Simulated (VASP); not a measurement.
# BaB6: cell size against the level of theory, part 2 of 3

Which functional gives the lattice of BaB6 as experiment finds it, and is a dearer one worth its cost? LASPH is on for some levels and off for others; the table marks which. The start is a cell from a database of measured crystal structures.

VASP 6.6.1, plane waves and PAW; the level of theory is named at each step.

So far. Step 2 (Relaxation with LDA): It ends with a largest force of 0.005 eV/Å and a pressure of 0.11 GPa. The volume lies -3.3 % from that of the database's start, which holds the thermal and zero-point expansion of its experiment. LDA is known to overbind. The conventional cell has a = 4.220 Å.

## 3. Relaxation with PBEsol

This step: PBEsol; plane waves and PAW (Ba_sv, B) (VASP 6.6.1).

PBEsol restores the gradient expansion of exchange and is tuned for the cells of solids.

File INCAR:

```
SYSTEM = BaB6
PREC = Accurate
ENCUT = 520
EDIFF = 1E-06
NELM = 100
ISMEAR = -1
SIGMA = 0.05
LREAL = .FALSE.
ALGO = Normal
GGA = PS
NBANDS = 21
LORBIT = 11
LWAVE = .FALSE.
LCHARG = .FALSE.
KPAR = 8
IBRION = 2
NSW = 60
ISIF = 3
EDIFFG = -0.01
```

File POSCAR:

```
BaB6
1.0
    4.2680000000      0.0000000000      0.0000000000
    0.0000000000      4.2680000000      0.0000000000
    0.0000000000      0.0000000000      4.2680000000
Ba B
1 6
Direct
    0.0000000000      0.0000000000      0.0000000000
    0.2070000000      0.5000000000      0.5000000000
    0.5000000000      0.2070000000      0.5000000000
    0.7930000000      0.5000000000      0.5000000000
    0.5000000000      0.7930000000      0.5000000000
    0.5000000000      0.5000000000      0.2070000000
    0.5000000000      0.5000000000      0.7930000000
```

File KPOINTS:

```
Automatic mesh
0
Gamma
5 5 5
0 0 0
```

The projector-augmented-wave data sets are Ba_sv and B (PBE family, release 64).

Launch:

```bash
$ mpirun -np 8 vasp_std
```

Output:

```text
[banner, memory and clock lines left out]
running    8 mpi-ranks, on    1 nodes
 distrk:  each k-point on    1 cores,    8 groups
 distr:  one band on    1 cores,    1 groups

 POSCAR found type information on POSCAR BaB
 POSCAR found :  2 types and       7 ions
 [... a notice as in an earlier step ...]

 [... a notice as in an earlier step ...]

 LDA part: xc-table for (Slater+PW92), standard interpolation
 POSCAR, INCAR and KPOINTS ok, starting setup
 FFT: planning ... GRIDC
 FFT: planning ... GRID_SOFT
 FFT: planning ... GRID
 WAVECAR not read
 entering main loop
       N       E                     dE             d eps       ncg     rms          rms(c)
DAV:   1     0.942536141672E+02    0.94254E+02   -0.13130E+04   420   0.121E+03
DAV:   2    -0.455926333925E+02   -0.13985E+03   -0.13304E+03   566   0.226E+02
DAV:   3    -0.509386901400E+02   -0.53461E+01   -0.53150E+01   592   0.417E+01
DAV:   4    -0.509990512346E+02   -0.60361E-01   -0.60316E-01   568   0.440E+00
DAV:   5    -0.510005270837E+02   -0.14758E-02   -0.14757E-02   614   0.530E-01    0.922E+00
DAV:   6    -0.477865018347E+02    0.32140E+01   -0.47719E+00   513   0.131E+01    0.567E+00
DAV:   7    -0.472808517200E+02    0.50565E+00   -0.33349E+00   595   0.912E+00    0.221E+00
DAV:   8    -0.472984210925E+02   -0.17569E-01   -0.63136E-01   532   0.434E+00    0.830E-01
DAV:   9    -0.472689382009E+02    0.29483E-01   -0.94211E-02   540   0.181E+00    0.194E-01
DAV:  10    -0.472699714704E+02   -0.10333E-02   -0.99622E-03   577   0.506E-01    0.129E-01
DAV:  11    -0.472697431185E+02    0.22835E-03   -0.12641E-03   559   0.199E-01    0.557E-02
DAV:  12    -0.472697562363E+02   -0.13118E-04   -0.71129E-05   545   0.521E-02    0.112E-02
DAV:  13    -0.472697584229E+02   -0.21866E-05   -0.12822E-05   539   0.204E-02    0.381E-03
DAV:  14    -0.472697574768E+02    0.94605E-06   -0.44591E-06   514   0.126E-02
   1 F= -.47269757E+02 E0= -.47266492E+02  d E =-.472698E+02
 curvature:   0.00 expect dE= 0.000E+00 dE for cont linesearch  0.000E+00
 trial: gam= 0.00000 g(F)=  0.536E-01 g(S)=  0.521E-02 ort = 0.000E+00 (trialstep = 0.100E+01)
 search vector abs. value=  0.588E-01
 bond charge predicted
       N       E                     dE             d eps       ncg     rms          rms(c)
DAV:   1    -0.473104409576E+02   -0.40683E-01   -0.40089E+00   450   0.114E+01    0.109E+00
DAV:   2    -0.472816169818E+02    0.28824E-01   -0.11773E-01   485   0.214E+00    0.372E-01
DAV:   3    -0.472754301214E+02    0.61869E-02   -0.28073E-02   515   0.912E-01    0.883E-02
DAV:   4    -0.472755082065E+02   -0.78085E-04   -0.21676E-03   491   0.285E-01    0.615E-02
DAV:   5    -0.472755332892E+02   -0.25083E-04   -0.29806E-04   641   0.926E-02    0.194E-02
DAV:   6    -0.472755313321E+02    0.19571E-05   -0.20673E-05   498   0.294E-02    0.116E-02
DAV:   7    -0.472755361812E+02   -0.48491E-05   -0.48526E-06   577   0.155E-02    0.197E-03
DAV:   8    -0.472755359686E+02    0.21259E-06   -0.24400E-07   295   0.344E-03
   2 F= -.47275536E+02 E0= -.47273522E+02  d E =-.577849E-02
[...]
3 F= -.47286541E+02 E0= -.47283472E+02  d E =-.167840E-01
[...]
4 F= -.47287772E+02 E0= -.47284831E+02  d E =-.123074E-02
 trial-energy change:   -0.001231  1 .order   -0.001195   -0.005333    0.002943
 step:   0.5933(harm=  0.5879)  dis= 0.00001  next Energy=   -47.288285 (dE=-0.174E-02)
 bond charge predicted
       N       E                     dE             d eps       ncg     rms          rms(c)
DAV:   1    -0.472890194858E+02   -0.12468E-02   -0.26376E-02   435   0.115E+00    0.153E-01
DAV:   2    -0.472884733893E+02    0.54610E-03   -0.10628E-03   489   0.216E-01    0.744E-02
DAV:   3    -0.472882811552E+02    0.19223E-03   -0.88984E-04   569   0.165E-01    0.162E-02
DAV:   4    -0.472882845280E+02   -0.33729E-05   -0.29491E-05   536   0.286E-02    0.105E-02
DAV:   5    -0.472882861008E+02   -0.15728E-05   -0.34454E-06   512   0.124E-02    0.308E-03
DAV:   6    -0.472882855075E+02    0.59335E-06   -0.46259E-07   285   0.430E-03
   5 F= -.47288286E+02 E0= -.47285304E+02  d E =-.174406E-02
 curvature:  -0.32 expect dE=-0.215E-06 dE for cont linesearch -0.288E-07
 trial: gam= 0.00103 g(F)=  0.582E-06 g(S)=  0.885E-07 ort =-0.239E-04 (trialstep = 0.849E+00)
 search vector abs. value=  0.628E-06
 reached required accuracy - stopping structural energy minimisation
```

Run time: 10 s. Hardware: 8 MPI ranks of Intel Xeon Platinum 8488C (Sapphire Rapids), shared host; peak memory 1.6 GiB; 75 s of CPU time.

From OUTCAR (step 3):

```text
The static configuration has the point symmetry O_h .

 Found     10 irreducible k-points:

   NELECT =      28.0000    total number of electrons

 E-fermi :   4.1371

 k-point     1 :       0.0000    0.0000    0.0000
  band No.  band energies     occupation
    ...
     10      -0.9015      2.00000
     11      -0.9015      2.00000
     12       3.8489      1.99373
     13       3.8489      1.99373
     14       3.8489      1.99373
     15       6.9142      0.00000
     16       6.9142      0.00000
     17       6.9142      0.00000
     18       8.0653      0.00000
     19       8.0653      0.00000
    ...

 k-point     2 :       0.2000    0.0000    0.0000
  band No.  band energies     occupation
    ...
     10      -0.7627      2.00000
     11       0.6556      2.00000
     12       3.2086      2.00000
     13       3.2086      2.00000
     14       3.9698      1.93183
     15       5.3255      0.00000
     16       7.7454      0.00000
     17       7.7454      0.00000
     18       8.5569      0.00000
     19      10.0700      0.00000
    ...

  Total        0.0020694      0.0020694      0.0020694      0.0000000     -0.0000000      0.0000000
  in kB        0.0431901      0.0431901      0.0431901      0.0000000     -0.0000000      0.0000000
  external PRESSURE =       0.0431901 kB  Pullay stress =       0.0000000 kB

  energy-cutoff  :      520.00
  volume of cell :       76.77
      direct lattice vectors                 reciprocal lattice vectors
     4.250013613  0.000000000 -0.000000000     0.235293364  0.000000000 -0.000000000
    -0.000000000  4.250013613 -0.000000000    -0.000000000  0.235293364 -0.000000000
     0.000000000  0.000000000  4.250013613     0.000000000  0.000000000  0.235293364

 POSITION                                       TOTAL-FORCE (eV/Angst)
 -----------------------------------------------------------------------------------
      0.00000      0.00000      4.25001        -0.000000     -0.000000      0.000000
      0.86815      2.12501      2.12501         0.001418     -0.000000     -0.000000
      2.12501      0.86815      2.12501        -0.000000      0.001418     -0.000000
      3.38186      2.12501      2.12501        -0.001418     -0.000000      0.000000
      2.12501      3.38186      2.12501         0.000000     -0.001418      0.000000
      2.12501      2.12501      0.86815         0.000000     -0.000000      0.001418
      2.12501      2.12501      3.38186        -0.000000     -0.000000     -0.001418
 -----------------------------------------------------------------------------------
    total drift:                                0.000000     -0.000000     -0.000000

  FREE ENERGIE OF THE ION-ELECTRON SYSTEM (eV)
  ---------------------------------------------------
  free  energy   TOTEN  =       -47.2882855075 eV

  energy  without entropy=      -47.2823224032  energy(sigma->0) =      -47.28530396

 total charge
# of ion       s       p       d       tot
------------------------------------------
    1        2.002   5.618   0.387   8.006
    2        0.686   1.306   0.000   1.992
    3        0.686   1.306   0.000   1.992
    4        0.686   1.306   0.000   1.992
    5        0.686   1.306   0.000   1.992
    6        0.686   1.306   0.000   1.992
    7        0.686   1.306   0.000   1.992
--------------------------------------------------
tot          6.117  13.453   0.387  19.957

[... 8 parts as in an earlier step ...]

[... 5 further parts left out ...]
```

The PAW data sets were made with PBE, which is usual practice but a small mismatch for other functionals.

The steps of the relaxation:

```tsv
step	energy less that of the first step (eV)	largest force (eV/Å)	pressure (GPa)	volume (Å³)
1	0.0000	0.4304	-1.03	77.75
2	-0.0058	0.4526	-0.91	76.94
3	-0.0168	0.0401	-1.05	77.29
4	-0.0180	0.0179	0.59	76.48
5	-0.0185	0.0014	0.00	76.77
```

```tsv
conventional cell, symmetrised	before	after	change
a (Å)	4.268	4.250	-0.4 %
b (Å)	4.268	4.250	-0.4 %
c (Å)	4.268	4.250	-0.4 %
volume (Å³/atom)	11.11	10.97	-1.3 %
```

The atoms that moved most (Å, as changes of fractional coordinates times the final cell):

```tsv
atom	dx	dy	dz	length
B4	0.012	0.000	0.000	0.012
B5	0.000	0.012	0.000	0.012
B7	0.000	0.000	0.012	0.012
B2	-0.012	0.000	0.000	0.012
B6	0.000	0.000	-0.012	0.012
B3	0.000	-0.012	0.000	0.012
```

The relaxed structure:

```
Ba B
1.0
     4.25001    0.00000    0.00000
     0.00000    4.25001    0.00000
     0.00000    0.00000    4.25001
Ba B
1 6
Cartesian
  0.0000 0.0000 0.0000
  0.8682 2.1250 2.1250
  2.1250 0.8682 2.1250
  3.3819 2.1250 2.1250
  2.1250 3.3819 2.1250
  2.1250 2.1250 0.8682
  2.1250 2.1250 3.3819
```

Numbers from this step:

| Item | Value |
| --- | --- |
| free energy (TOTEN) | -47.29 eV |
| energy at zero smearing | -47.29 eV |
| Fermi energy | 4.137 eV |
| pressure | 0.004319 GPa |
| gap on the k-mesh | 0.1203 eV |
| least direct gap on the k-mesh | 0.1203 eV |

It ends at 10.97 Å³/atom, -1.3 % from the start, with 0.00 GPa left. The conventional cell has a = 4.250 Å.

## 4. Relaxation with r2SCAN

This step: r2SCAN; plane waves and PAW (Ba_sv, B) (VASP 6.6.1).

r2SCAN adds the kinetic-energy density, costs more than a GGA and is run with LASPH.

Edit INCAR of step 3 so:

```diff
@@ -9,3 +9,4 @@
 ALGO = Normal
-GGA = PS
+METAGGA = R2SCAN
+LASPH = .TRUE.
 NBANDS = 21
```

POSCAR is that of step 3.

KPOINTS is that of step 3.

Launch:

```bash
$ mpirun -np 8 vasp_std
```

Output:

```text
[banner, memory and clock lines left out]
running    8 mpi-ranks, on    1 nodes
[...]
[... a notice as in an earlier step ...]

 [... a notice as in an earlier step ...]

 LDA part: xc-table for (None), standard interpolation
 POSCAR, INCAR and KPOINTS ok, starting setup
[...]
entering main loop
       N       E                     dE             d eps       ncg     rms          rms(c)
DAV:   1     0.669067251888E+02    0.66907E+02   -0.13548E+04   420   0.125E+03
DAV:   2    -0.766196918570E+02   -0.14353E+03   -0.13616E+03   563   0.233E+02
DAV:   3    -0.823281078581E+02   -0.57084E+01   -0.56738E+01   592   0.437E+01
DAV:   4    -0.823979196633E+02   -0.69812E-01   -0.69752E-01   563   0.477E+00
[...]
DAV:  11    -0.738438179616E+02   -0.36469E-04   -0.55616E-04   608   0.165E-01    0.413E-02
DAV:  12    -0.738438232290E+02   -0.52674E-05   -0.34172E-05   572   0.407E-02    0.135E-02
DAV:  13    -0.738438231006E+02    0.12841E-06   -0.84274E-06   571   0.198E-02
   1 F= -.73843823E+02 E0= -.73842354E+02  d E =-.738438E+02
[... from here on, the cycles between the ionic steps are left out ...]
   2 F= -.73837233E+02 E0= -.73834035E+02  d E =0.659041E-02
   3 F= -.73849648E+02 E0= -.73847462E+02  d E =-.582464E-02
   4 F= -.73849646E+02 E0= -.73847477E+02  d E =-.582275E-02
[...]
reached required accuracy - stopping structural energy minimisation
```

Elapsed: 27 s, on 8 MPI ranks; peak memory 1.6 GiB; 3.4 min of CPU time.

Parts of OUTCAR (step 4):

```text
  Total        0.0682480      0.0682480      0.0682480      0.0000000      0.0000000     -0.0000000
  in kB        1.3985663      1.3985663      1.3985663      0.0000000      0.0000000     -0.0000000
  external PRESSURE =       1.3985663 kB  Pullay stress =       0.0000000 kB

 POSITION                                       TOTAL-FORCE (eV/Angst)
 -----------------------------------------------------------------------------------
      0.00000      0.00000     -0.00000         0.000000      0.000000      0.000000
      0.88019      2.13801      2.13801         0.007499      0.000000     -0.000000
      2.13801      0.88019      2.13801         0.000000      0.007499     -0.000000
      3.39583      2.13801      2.13801        -0.007499      0.000000      0.000000
      2.13801      3.39583      2.13801        -0.000000     -0.007499      0.000000
      2.13801      2.13801      0.88019         0.000000      0.000000      0.007499
      2.13801      2.13801      3.39583        -0.000000      0.000000     -0.007499
 -----------------------------------------------------------------------------------
    total drift:                                0.000000     -0.000000     -0.000000

  FREE ENERGIE OF THE ION-ELECTRON SYSTEM (eV)
  ---------------------------------------------------
  free  energy   TOTEN  =       -73.8496458473 eV

  energy  without entropy=      -73.8453088502  energy(sigma->0) =      -73.84747735

[... 2 parts as in an earlier step ...]

[... 2 further parts left out ...]
[key lines of the parts left out:]
E-fermi :   4.2287
```

Step by step:

```tsv
step	energy less that of the first step (eV)	largest force (eV/Å)	pressure (GPa)	volume (Å³)
1	0.0000	0.2590	1.43	77.75
2	0.0066	0.3813	-1.72	78.87
3	-0.0058	0.0125	0.13	78.19
4	-0.0058	0.0075	0.14	78.18
```

```tsv
conventional cell, symmetrised	before	after	change
a (Å)	4.268	4.276	+0.2 %
b (Å)	4.268	4.276	+0.2 %
c (Å)	4.268	4.276	+0.2 %
volume (Å³/atom)	11.11	11.17	+0.6 %
```

The relaxed structure:

```cif
data_structure
_symmetry_space_group_name_H-M 'P 1'
_symmetry_Int_Tables_number 1
_cell_length_a 4.2760
_cell_length_b 4.2760
_cell_length_c 4.2760
_cell_angle_alpha 90.000
_cell_angle_beta 90.000
_cell_angle_gamma 90.000
_cell_volume 78.18
loop_
_atom_site_label
_atom_site_type_symbol
_atom_site_fract_x
_atom_site_fract_y
_atom_site_fract_z
_atom_site_occupancy
Ba1 Ba 0.00000 0.00000 0.00000 1
B2 B 0.20584 0.50000 0.50000 1
B3 B 0.50000 0.20584 0.50000 1
B4 B 0.79416 0.50000 0.50000 1
B5 B 0.50000 0.79416 0.50000 1
B6 B 0.50000 0.50000 0.20584 1
B7 B 0.50000 0.50000 0.79416 1
```

It ends at 11.17 Å³/atom, +0.6 % from the start, with 0.14 GPa left. The conventional cell has a = 4.276 Å.

## 5. Relaxation with r2SCAN + rVV10

This step: r2SCAN with rVV10; plane waves and PAW (Ba_sv, B) (VASP 6.6.1).

LUSE_VDW switches on a nonlocal correlation term for dispersion.

Edit INCAR of step 4 so:

```diff
@@ -10,2 +10,6 @@
 METAGGA = R2SCAN
+LUSE_VDW = .TRUE.
+IVDW_NL = 2
+BPARAM = 11.95
+CPARAM = 0.0093
 LASPH = .TRUE.
```

POSCAR is that of step 4.

KPOINTS is that of step 4.

Launch:

```bash
$ mpirun -np 8 vasp_std
```

Output:

```text
[banner, memory and clock lines left out]
running    8 mpi-ranks, on    1 nodes
[...]
[... a notice as in an earlier step ...]

|                                                                             |
|               ----> ADVICE to this user running VASP <----                  |
|                                                                             |
|     You have switched on vdW-DFT.                                           |
|     This routine was written and supplied by Jiri Klimes. We recommend      |
|     that you carefully read and cite the following publications:            |
|       J. Klimes, D.R. Bowler, A. Michelides                                 |
|          J. Phys.: Cond Matt. 22 022201 (2010)                              |
|       J. Klimes, D.R. Bowler, A. Michelides                                 |
|          Phys. Rev. B. 83, 195131 (2011)                                    |
|     and references therein.                                                 |
[...]
Total rVV10 correction in eV:      0.3281885    29.3213040
Total rVV10 correction in eV:      0.3281885    29.3213040
Total rVV10 correction in eV:      0.3281885    29.3213040
Total rVV10 correction in eV:      0.3281885    29.3213040
Total rVV10 correction in eV:      0.3281885    29.3213040
Total rVV10 correction in eV:      0.3281885    29.3213040
Total rVV10 correction in eV:      0.3281885    29.3213040
Total rVV10 correction in eV:      0.3281885    29.3213040
Total rVV10 correction in eV:      0.3281885    29.3213040
Total rVV10 correction in eV:      0.3281885    29.3213040
Total rVV10 correction in eV:      0.3281885    29.3213040
Total rVV10 correction in eV:      0.3281885    29.3213040
   1 F= -.73514588E+02 E0= -.73512810E+02  d E =-.735146E+02
[... from here on, the cycles between the ionic steps are left out ...]
   2 F= -.73508477E+02 E0= -.73504977E+02  d E =0.611075E-02
   3 F= -.73520716E+02 E0= -.73518000E+02  d E =-.612743E-02
   4 F= -.73520714E+02 E0= -.73518018E+02  d E =-.612565E-02
   5 F= -.73520781E+02 E0= -.73517995E+02  d E =-.672440E-04
 trial-energy change:   -0.000067  1 .order   -0.000065   -0.000160    0.000030
 step:   0.7406(harm=  0.7406)  dis= 0.00036  next Energy=   -73.520781 (dE=-0.672E-04)
 reached required accuracy - stopping structural energy minimisation
```

Run time: 2.1 min. Hardware: 8 MPI ranks; peak memory 2.7 GiB; 17 min of CPU time.

From OUTCAR (step 5):

```text
  Total        0.0255375      0.0255375      0.0255375      0.0000000      0.0000000     -0.0000000
  in kB        0.5253338      0.5253338      0.5253338      0.0000000      0.0000000     -0.0000000
  external PRESSURE =       0.5253338 kB  Pullay stress =       0.0000000 kB

 POSITION                                       TOTAL-FORCE (eV/Angst)
 -----------------------------------------------------------------------------------
      0.00000     -0.00000      4.27056        -0.000000     -0.000000      0.000000
      0.87765      2.13528      2.13528        -0.003679     -0.000000      0.000000
      2.13528      0.87765      2.13528        -0.000000     -0.003679      0.000000
      3.39290      2.13528      2.13528         0.003679      0.000000     -0.000000
      2.13528      3.39290      2.13528         0.000000      0.003679     -0.000000
      2.13528      2.13528      0.87765        -0.000000      0.000000     -0.003679
      2.13528      2.13528      3.39290         0.000000     -0.000000      0.003679
 -----------------------------------------------------------------------------------
    total drift:                                0.000000     -0.000000     -0.000000

  FREE ENERGIE OF THE ION-ELECTRON SYSTEM (eV)
  ---------------------------------------------------
  free  energy   TOTEN  =       -73.5207811411 eV

  energy  without entropy=      -73.5152086485  energy(sigma->0) =      -73.51799489

[... 2 parts as in an earlier step ...]

[... 2 further parts left out ...]
[key lines of the parts left out:]
E-fermi :   4.2254
```

The steps of the relaxation:

```tsv
step	energy less that of the first step (eV)	largest force (eV/Å)	pressure (GPa)	volume (Å³)
1	0.0000	0.3057	0.84	77.75
2	0.0061	0.3873	-1.56	78.40
3	-0.0061	0.0074	-0.18	78.01
4	-0.0061	0.0128	-0.17	78.01
5	-0.0062	0.0037	0.05	77.88
```

```tsv
conventional cell, symmetrised	before	after	change
a (Å)	4.268	4.271	+0.1 %
b (Å)	4.268	4.271	+0.1 %
c (Å)	4.268	4.271	+0.1 %
volume (Å³/atom)	11.11	11.13	+0.2 %
```

The relaxed structure:

```
Ba B
1.0
     4.27056    0.00000    0.00000
     0.00000    4.27056    0.00000
     0.00000    0.00000    4.27056
Ba B
1 6
Direct
  0.00000 0.00000 0.00000
  0.20551 0.50000 0.50000
  0.50000 0.20551 0.50000
  0.79449 0.50000 0.50000
  0.50000 0.79449 0.50000
  0.50000 0.50000 0.20551
  0.50000 0.50000 0.79449
```

It ends at 11.13 Å³/atom, +0.2 % from the start, with 0.05 GPa left. The conventional cell has a = 4.271 Å. Against plain r2SCAN, the dispersion term moves a by -0.1 %.

[end of part 2 of 3]

[Lines on the potential files, build, host, timing and source positions are cut from VASP's logs without a mark.]

[Logs are printed without paths, hosts, clocks, repeated set-up lines and the standing remarks that a program may print on its own settings, such as how far it seeks lower states.]

[Hosts, paths, dates, database ids (printed as entryN), source tags and the programs' standing remarks are cut or masked in the printed files.]

[A measured line is paired with the nearest computed mode of its activity, which favours agreement.]

[In band tables of VASP the shares of atoms and orbitals are scaled to a sum of 1 inside the atoms' spheres.]
